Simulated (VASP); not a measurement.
A run of VASP 6.6.1:

POSCAR

```
Si
1.0
    0.0000000000      2.7752343705      2.7752343705
    2.7752343705      0.0000000000      2.7752343705
    2.7752343705      2.7752343705      0.0000000000
Si
2
Direct
    0.5000000000      0.5000000000      0.5000000000
    0.7500000000      0.7500000000      0.7500000000
```

Contents of INCAR.step1:

```
ALGO = Normal
EDIFF = 1E-5
ENCUT = 520
GGA = PE
ISIF = 2
ISMEAR = -1
LASPH = True
LCHARG = False
LREAL = False
LWAVE = True
NBANDS = 11
NELM = 100
PREC = Accurate
SIGMA = 0.05
```

INCAR.step2

```
AEXX = 0.25
ALGO = Normal
EDIFF = 1E-7
ENCUT = 520
GGA = PS
HFSCREEN = 0.207
ISIF = 2
ISMEAR = -1
ISTART = 1
LASPH = True
LCHARG = False
LHFCALC = True
LREAL = False
LWAVE = False
NBANDS = 11
NELM = 100
PREC = Accurate
PRECFOCK = Normal
SIGMA = 0.05
```

Contents of KPOINTS:

```
k-points
0
Gamma
  4 4 4
```

Potentials or basis: VASP PAW PBE potentials, release 64 (Si).

The run is started by

```sh
$ cat potpaw_PBE.64/Si/POTCAR > POTCAR
$ cp INCAR.step1 INCAR
$ mpirun -np 1 vasp_std > vasp.out
$ cp INCAR.step2 INCAR
$ mpirun -np 1 vasp_std > vasp.out
```

Hardware: 1 thread of Intel(R) Xeon(R) 6975P-C (Granite Rapids), with other jobs on the host.

Question: Estimate the wall time of this run.

Answer: Wall time 2.3 min on 1 thread of Intel(R) Xeon(R) 6975P-C (Granite Rapids), with other jobs on the host, peak memory 0.26 GiB. Counts: k points 8.
